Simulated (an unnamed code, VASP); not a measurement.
# Cross-check of TiClO between VASP and the unnamed code

Aim: how closely do two programs agree when they are given the same cell, functional and k mesh? The two relaxations start from unlike cells of this crystal (the structure described is the unnamed code's start), so only their ends are compared.

Calculated with the unnamed code; plane waves, with VASP 6.6.1 beside it; PBE with D3(BJ).

**1. Set-up**

The structure is orthorhombic, space group Pmmn (No. 59). Conventional cell: a = 3.380 Å, b = 3.790 Å, c = 8.030 Å, α = 90.00°, β = 90.00°, γ = 90.00°. Ti has 4 O at 1.95 to 2.26 Å and 2 Cl at 2.32 Å nearest. Nearest to Cl lie 2 Ti at 2.32 Å. Nearest to O lie 4 Ti at 1.95 to 2.26 Å. Farther neighbours and most contacts between anions are not listed.

As a file:

```cif
data_structure
_symmetry_space_group_name_H-M 'P 1'
_symmetry_Int_Tables_number 1
_cell_length_a 3.3800
_cell_length_b 3.7900
_cell_length_c 8.0300
_cell_angle_alpha 90.000
_cell_angle_beta 90.000
_cell_angle_gamma 90.000
_cell_volume 102.87
loop_
_atom_site_label
_atom_site_type_symbol
_atom_site_fract_x
_atom_site_fract_y
_atom_site_fract_z
_atom_site_occupancy
Ti1 Ti 0.00000 0.50000 0.12200 1
Ti2 Ti 0.50000 0.00000 0.87800 1
Cl3 Cl 0.50000 0.50000 0.32000 1
Cl4 Cl 0.00000 0.00000 0.68000 1
O5 O 0.50000 0.50000 0.93500 1
O6 O 0.00000 0.00000 0.06500 1
```

**2. VASP: relaxation of cell and atoms, PBE with D3(BJ)**

The relaxed volume is the usual yardstick between codes: in a stiff, nearly cubic crystal its relative difference is about their pressure difference at one cell divided by the bulk modulus.

Lines of VASP's logs that name or quote its potential files are left out.

The input, INCAR:

```
SYSTEM = TiClO
PREC = Accurate
ENCUT = 600
EDIFF = 1E-07
NELM = 120
ISMEAR = 0
SIGMA = 0.1
LREAL = .FALSE.
ALGO = Normal
GGA = PE
IVDW = 12
NBANDS = 31
LASPH = .TRUE.
LORBIT = 11
LWAVE = .FALSE.
LCHARG = .FALSE.
ISIF = 3
IBRION = 2
NSW = 80
EDIFFG = -0.005
GGA_COMPAT = .FALSE.
NELMIN = 4
KPAR = 2
```

The input, POSCAR:

```
TiClO
1.0
    3.2163812280      0.0000000000      0.0000000000
    0.0000000000      3.9907270695      0.0000000000
    0.0000000000      0.0000000000      7.4586800993
Ti Cl O
2 2 2
Direct
    0.0000000000      0.5000000000      0.0952788605
    0.5000000000      0.0000000000      0.9047211395
    0.5000000000      0.5000000000      0.3343131630
    0.0000000000      0.0000000000      0.6656868370
    0.5000000000      0.5000000000      0.9178919993
    0.0000000000      0.0000000000      0.0821080007
```

The input, KPOINTS:

```
Automatic mesh
0
Gamma
10 8 4
0 0 0
```

PAW data sets: Ti_sv, Cl and O (PBE family, release 64).

The run is started by

```sh
$ mpirun -np 2 vasp_std
```

Numbers of over 12 decimals in the logs are rounded to 6 here.

Log:

```text
[banner, memory and clock lines left out]
running    2 mpi-ranks, on    1 nodes
 distrk:  each k-point on    1 cores,    2 groups
 distr:  one band on    1 cores,    1 groups

 POSCAR found type information on POSCAR TiClO
 POSCAR found :  3 types and       6 ions
 LDA part: xc-table for (Slater+PW92), standard interpolation
 POSCAR, INCAR and KPOINTS ok, starting setup
 FFT: planning ... GRIDC
 FFT: planning ... GRID_SOFT
 FFT: planning ... GRID
 WAVECAR not read
 entering main loop
       N       E                     dE             d eps       ncg     rms          rms(c)
DAV:   1     0.689515121482E+03    0.68952E+03   -0.27119E+04  5580   0.193E+03
DAV:   2     0.594101003773E+02   -0.63011E+03   -0.60710E+03  5921   0.544E+02
DAV:   3    -0.445370135862E+02   -0.10395E+03   -0.10174E+03  8984   0.193E+02
DAV:   4    -0.516131816447E+02   -0.70762E+01   -0.70159E+01  8303   0.482E+01
DAV:   5    -0.520636882948E+02   -0.45051E+00   -0.45001E+00  8019   0.987E+00    0.233E+01
DAV:   6    -0.433543602051E+02    0.87093E+01   -0.56081E+01  7497   0.630E+01    0.914E+00
DAV:   7    -0.431706378741E+02    0.18372E+00   -0.73822E+00  7863   0.200E+01    0.620E+00
DAV:   8    -0.431555461000E+02    0.15092E-01   -0.12363E+00  7341   0.952E+00    0.168E+00
DAV:   9    -0.431170550834E+02    0.38491E-01   -0.22809E-01  7946   0.452E+00    0.843E-01
DAV:  10    -0.431188366346E+02   -0.17816E-02   -0.17949E-02  7522   0.107E+00    0.261E-01
DAV:  11    -0.431191506663E+02   -0.31403E-03   -0.18103E-03  7701   0.318E-01    0.952E-02
DAV:  12    -0.431191819483E+02   -0.31282E-04   -0.61733E-04  8198   0.209E-01    0.281E-02
DAV:  13    -0.431191952458E+02   -0.13298E-04   -0.10774E-04  7882   0.950E-02    0.302E-02
DAV:  14    -0.431191965076E+02   -0.12618E-05   -0.16612E-05  7279   0.290E-02    0.925E-03
DAV:  15    -0.431191983207E+02   -0.18131E-05   -0.56435E-06  8482   0.170E-02    0.276E-03
DAV:  16    -0.431191987729E+02   -0.45221E-06   -0.80339E-07  5728   0.530E-03    0.234E-03
DAV:  17    -0.431191989005E+02   -0.12762E-06   -0.51318E-08  4256   0.179E-03    0.869E-04
DAV:  18    -0.431191988539E+02    0.46614E-07   -0.21627E-08  4127   0.113E-03
   1 F= -.44700295E+02 E0= -.44690753E+02  d E =-.447003E+02
 curvature:   0.00 expect dE= 0.000E+00 dE for cont linesearch  0.000E+00
 trial: gam= 0.00000 g(F)=  0.450E-05 g(S)=  0.556E-05 ort = 0.000E+00 (trialstep = 0.100E+01)
 search vector abs. value=  0.101E-04
 bond charge predicted
       N       E                     dE             d eps       ncg     rms          rms(c)
DAV:   1    -0.431189647795E+02    0.23412E-03   -0.16678E-03  6774   0.508E-01    0.316E-02
DAV:   2    -0.431189633594E+02    0.14201E-05   -0.18607E-04  6560   0.108E-01    0.163E-02
DAV:   3    -0.431189591743E+02    0.41851E-05   -0.27776E-05  7517   0.368E-02    0.637E-03
DAV:   4    -0.431189592358E+02   -0.61471E-07   -0.46744E-06  8446   0.128E-02    0.352E-03
DAV:   5    -0.431189595162E+02   -0.28042E-06   -0.57679E-07  6526   0.628E-03    0.195E-03
DAV:   6    -0.431189597737E+02   -0.25747E-06   -0.16143E-07  4433   0.298E-03    0.109E-03
DAV:   7    -0.431189599793E+02   -0.20569E-06   -0.12239E-07  4178   0.269E-03    0.331E-04
DAV:   8    -0.431189599860E+02   -0.66902E-08   -0.42745E-08  3924   0.175E-03
   2 F= -.44700303E+02 E0= -.44690763E+02  d E =-.746481E-05
 trial-energy change:   -0.000007  1 .order   -0.000007   -0.000010   -0.000005
 step:   1.8298(harm=  1.8298)  dis= 0.00048  next Energy=   -44.700305 (dE=-0.920E-05)
 reached required accuracy - stopping structural energy minimisation
```

OUTCAR, selected parts (step 2):

```text
ion  position               nearest neighbor table
   1  0.000  0.500  0.095-   6 2.00   6 2.00   5 2.08   5 2.08   3 2.40   3 2.40
   2  0.500  0.000  0.905-   5 2.00   5 2.00   6 2.08   6 2.08   4 2.40   4 2.40
   3  0.500  0.500  0.334-   1 2.40   1 2.40
   4  0.000  0.000  0.666-   2 2.40   2 2.40
   5  0.500  0.500  0.918-   2 2.00   2 2.00   1 2.08   1 2.08
   6  0.000  0.000  0.082-   1 2.00   1 2.00   2 2.08   2 2.08

  LATTYP: Found a simple orthorhombic cell.
 ALAT       =     3.2163812280
 B/A-ratio  =     1.2407506407
 C/A-ratio  =     2.3189664317

 Subroutine GETGRP returns: Found  8 space group operations
 (whereof  4 operations were pure point group operations)

The static configuration has the point symmetry C_2v.
 The point group associated with its full space group is D_2h.

 Found     90 irreducible k-points:

   k-points           NKPTS =     90   k-points in BZ     NKDIM =     90   number of bands    NBANDS=     31

   dimension x,y,z NGX =    28 NGY =   32 NGZ =   60
   dimension x,y,z NGXF=    56 NGYF=   64 NGZF=  120

   ENCUT  =  600.0 eV  44.10 Ry    6.64 a.u.   6.42  7.97 14.90*2*pi/ulx,y,z

   NELECT =      50.0000    total number of electrons

 k-points in reciprocal lattice and weights: Automatic mesh
   0.00000000  0.00000000  0.00000000       0.003
   0.10000000  0.00000000  0.00000000       0.006
   0.20000000  0.00000000  0.00000000       0.006
   0.30000000  0.00000000  0.00000000       0.006
   0.40000000  0.00000000  0.00000000       0.006
   0.50000000  0.00000000  0.00000000       0.003
   0.00000000  0.12500000  0.00000000       0.006
   0.10000000  0.12500000  0.00000000       0.013
   0.20000000  0.12500000  0.00000000       0.013
[...]
0.40000000  0.50000000  0.50000000       0.006
   0.50000000  0.50000000  0.50000000       0.003

 Edisp (eV)   -1.58110

 average (electrostatic) potential at core
       1 -76.8216       2 -76.8216       3 -90.8950       4 -90.8950       5 -71.6845
       6 -71.6845

 E-fermi :   5.4612

 k-point     1 :       0.0000    0.0000    0.0000
  band No.  band energies     occupation
    ...
     22       2.2230      2.00000
     23       2.2242      2.00000
     24       2.6661      2.00000
     25       4.9005      2.00000
     26       5.0008      2.00000
     27       5.9971      0.00000
     28       6.0502      0.00000
     29       6.5556      0.00000
     30       6.8480      0.00000
     31       7.4158      0.00000

 k-point     2 :       0.1000    0.0000    0.0000
  band No.  band energies     occupation
    ...
     22       2.1320      2.00000
     23       2.1945      2.00000
     24       2.2462      2.00000
     25       4.9040      2.00000
     26       5.2404      1.99820
     27       5.8686      0.00000
     28       6.1960      0.00000
     29       6.5800      0.00000
     30       6.8742      0.00000
     31       7.4652      0.00000

 k-point     3 :       0.2000    0.0000    0.0000
  band No.  band energies     occupation
    ...
     21       1.3783      2.00000
     22       1.7667      2.00000
     23       1.9607      2.00000
     24       1.9910      2.00000
     25       4.9055      2.00000
     26       5.5476      0.22142
     27       5.6583      0.00531
     28       6.4356      0.00000
     29       6.6285      0.00000
     30       6.9227      0.00000
    ...

 Edisp (eV)   -1.58134

  Total       0.01216     0.01254    -0.00851     0.00000     0.00000     0.00000
  in kB       0.20354     0.20995    -0.14237     0.00000     0.00000     0.00000
  external pressure =        0.09 kB  Pullay stress =        0.00 kB

  energy-cutoff  :      600.00
  volume of cell :       95.72
      direct lattice vectors                 reciprocal lattice vectors
     3.216349232  0.000000000  0.000000000     0.310911511  0.000000000  0.000000000
     0.000000000  3.990922770  0.000000000     0.000000000  0.250568617  0.000000000
     0.000000000  0.000000000  7.457148555     0.000000000  0.000000000  0.134099514

 POSITION                                       TOTAL-FORCE (eV/Angst)
 -----------------------------------------------------------------------------------
      0.00000      1.99546      0.71024         0.000000      0.000000     -0.003765
      1.60817      0.00000      6.74690         0.000000      0.000000      0.003765
      1.60817      1.99546      2.49307         0.000000      0.000000      0.002938
      0.00000      0.00000      4.96408         0.000000      0.000000     -0.002938
      1.60817      1.99546      6.84505         0.000000      0.000000      0.000190
      0.00000      0.00000      0.61210         0.000000      0.000000     -0.000190
 -----------------------------------------------------------------------------------
    total drift:                                0.000000      0.000000     -0.000000

  FREE ENERGIE OF THE ION-ELECTRON SYSTEM (eV)
  ---------------------------------------------------
  free  energy   TOTEN  =       -44.7003029026 eV

  energy  without entropy=      -44.6812225354  energy(sigma->0) =      -44.69076272

 reached required accuracy - stopping structural energy minimisation

 total charge
# of ion       s       p       d       tot
------------------------------------------
    1        2.176   6.199   1.884  10.259
    2        2.176   6.199   1.884  10.259
    3        1.606   3.543   0.000   5.149
    4        1.606   3.543   0.000   5.149
    5        1.564   3.486   0.000   5.049
    6        1.564   3.486   0.000   5.049
--------------------------------------------------
tot         10.691  26.454   3.769  40.914

[... 3 further parts left out ...]
```

CONTCAR:

```
TiClO
   1.00000000000000
     3.2163492320471501    0.0000000000000000    0.0000000000000000
     0.0000000000000000    3.9909227701027592    0.0000000000000000
     0.0000000000000000    0.0000000000000000    7.4571485545187928
  Ti              Cl              O
     2     2     2
Direct
     0.0000000000000000    0.5000000000000000    0.0952434152237831
     0.5000000000000000    0.0000000000000000    0.9047565847762169
     0.5000000000000000    0.5000000000000000    0.3343190044515373
     0.0000000000000000    0.0000000000000000    0.6656809955484626
     0.5000000000000000    0.5000000000000000    0.9179177083795060
     0.0000000000000000    0.0000000000000000    0.0820822916204939
```

The run keeps the 8 symmetry operations of its start, so it cannot find a distortion of lower symmetry.

[end of part 1 of 2]

[Lines on the potential files, build, host, timing and source positions are cut from VASP's logs without a mark.]

[Logs are printed without paths, hosts, clocks, repeated set-up lines and the standing remarks that a program may print on its own settings, such as how far it seeks lower states.]

[Hosts, paths, dates, database ids (printed as entryN), source tags and the programs' standing remarks are cut or masked in the printed files.]

[VASP runs that did not converge can be left out without a line of their own.]
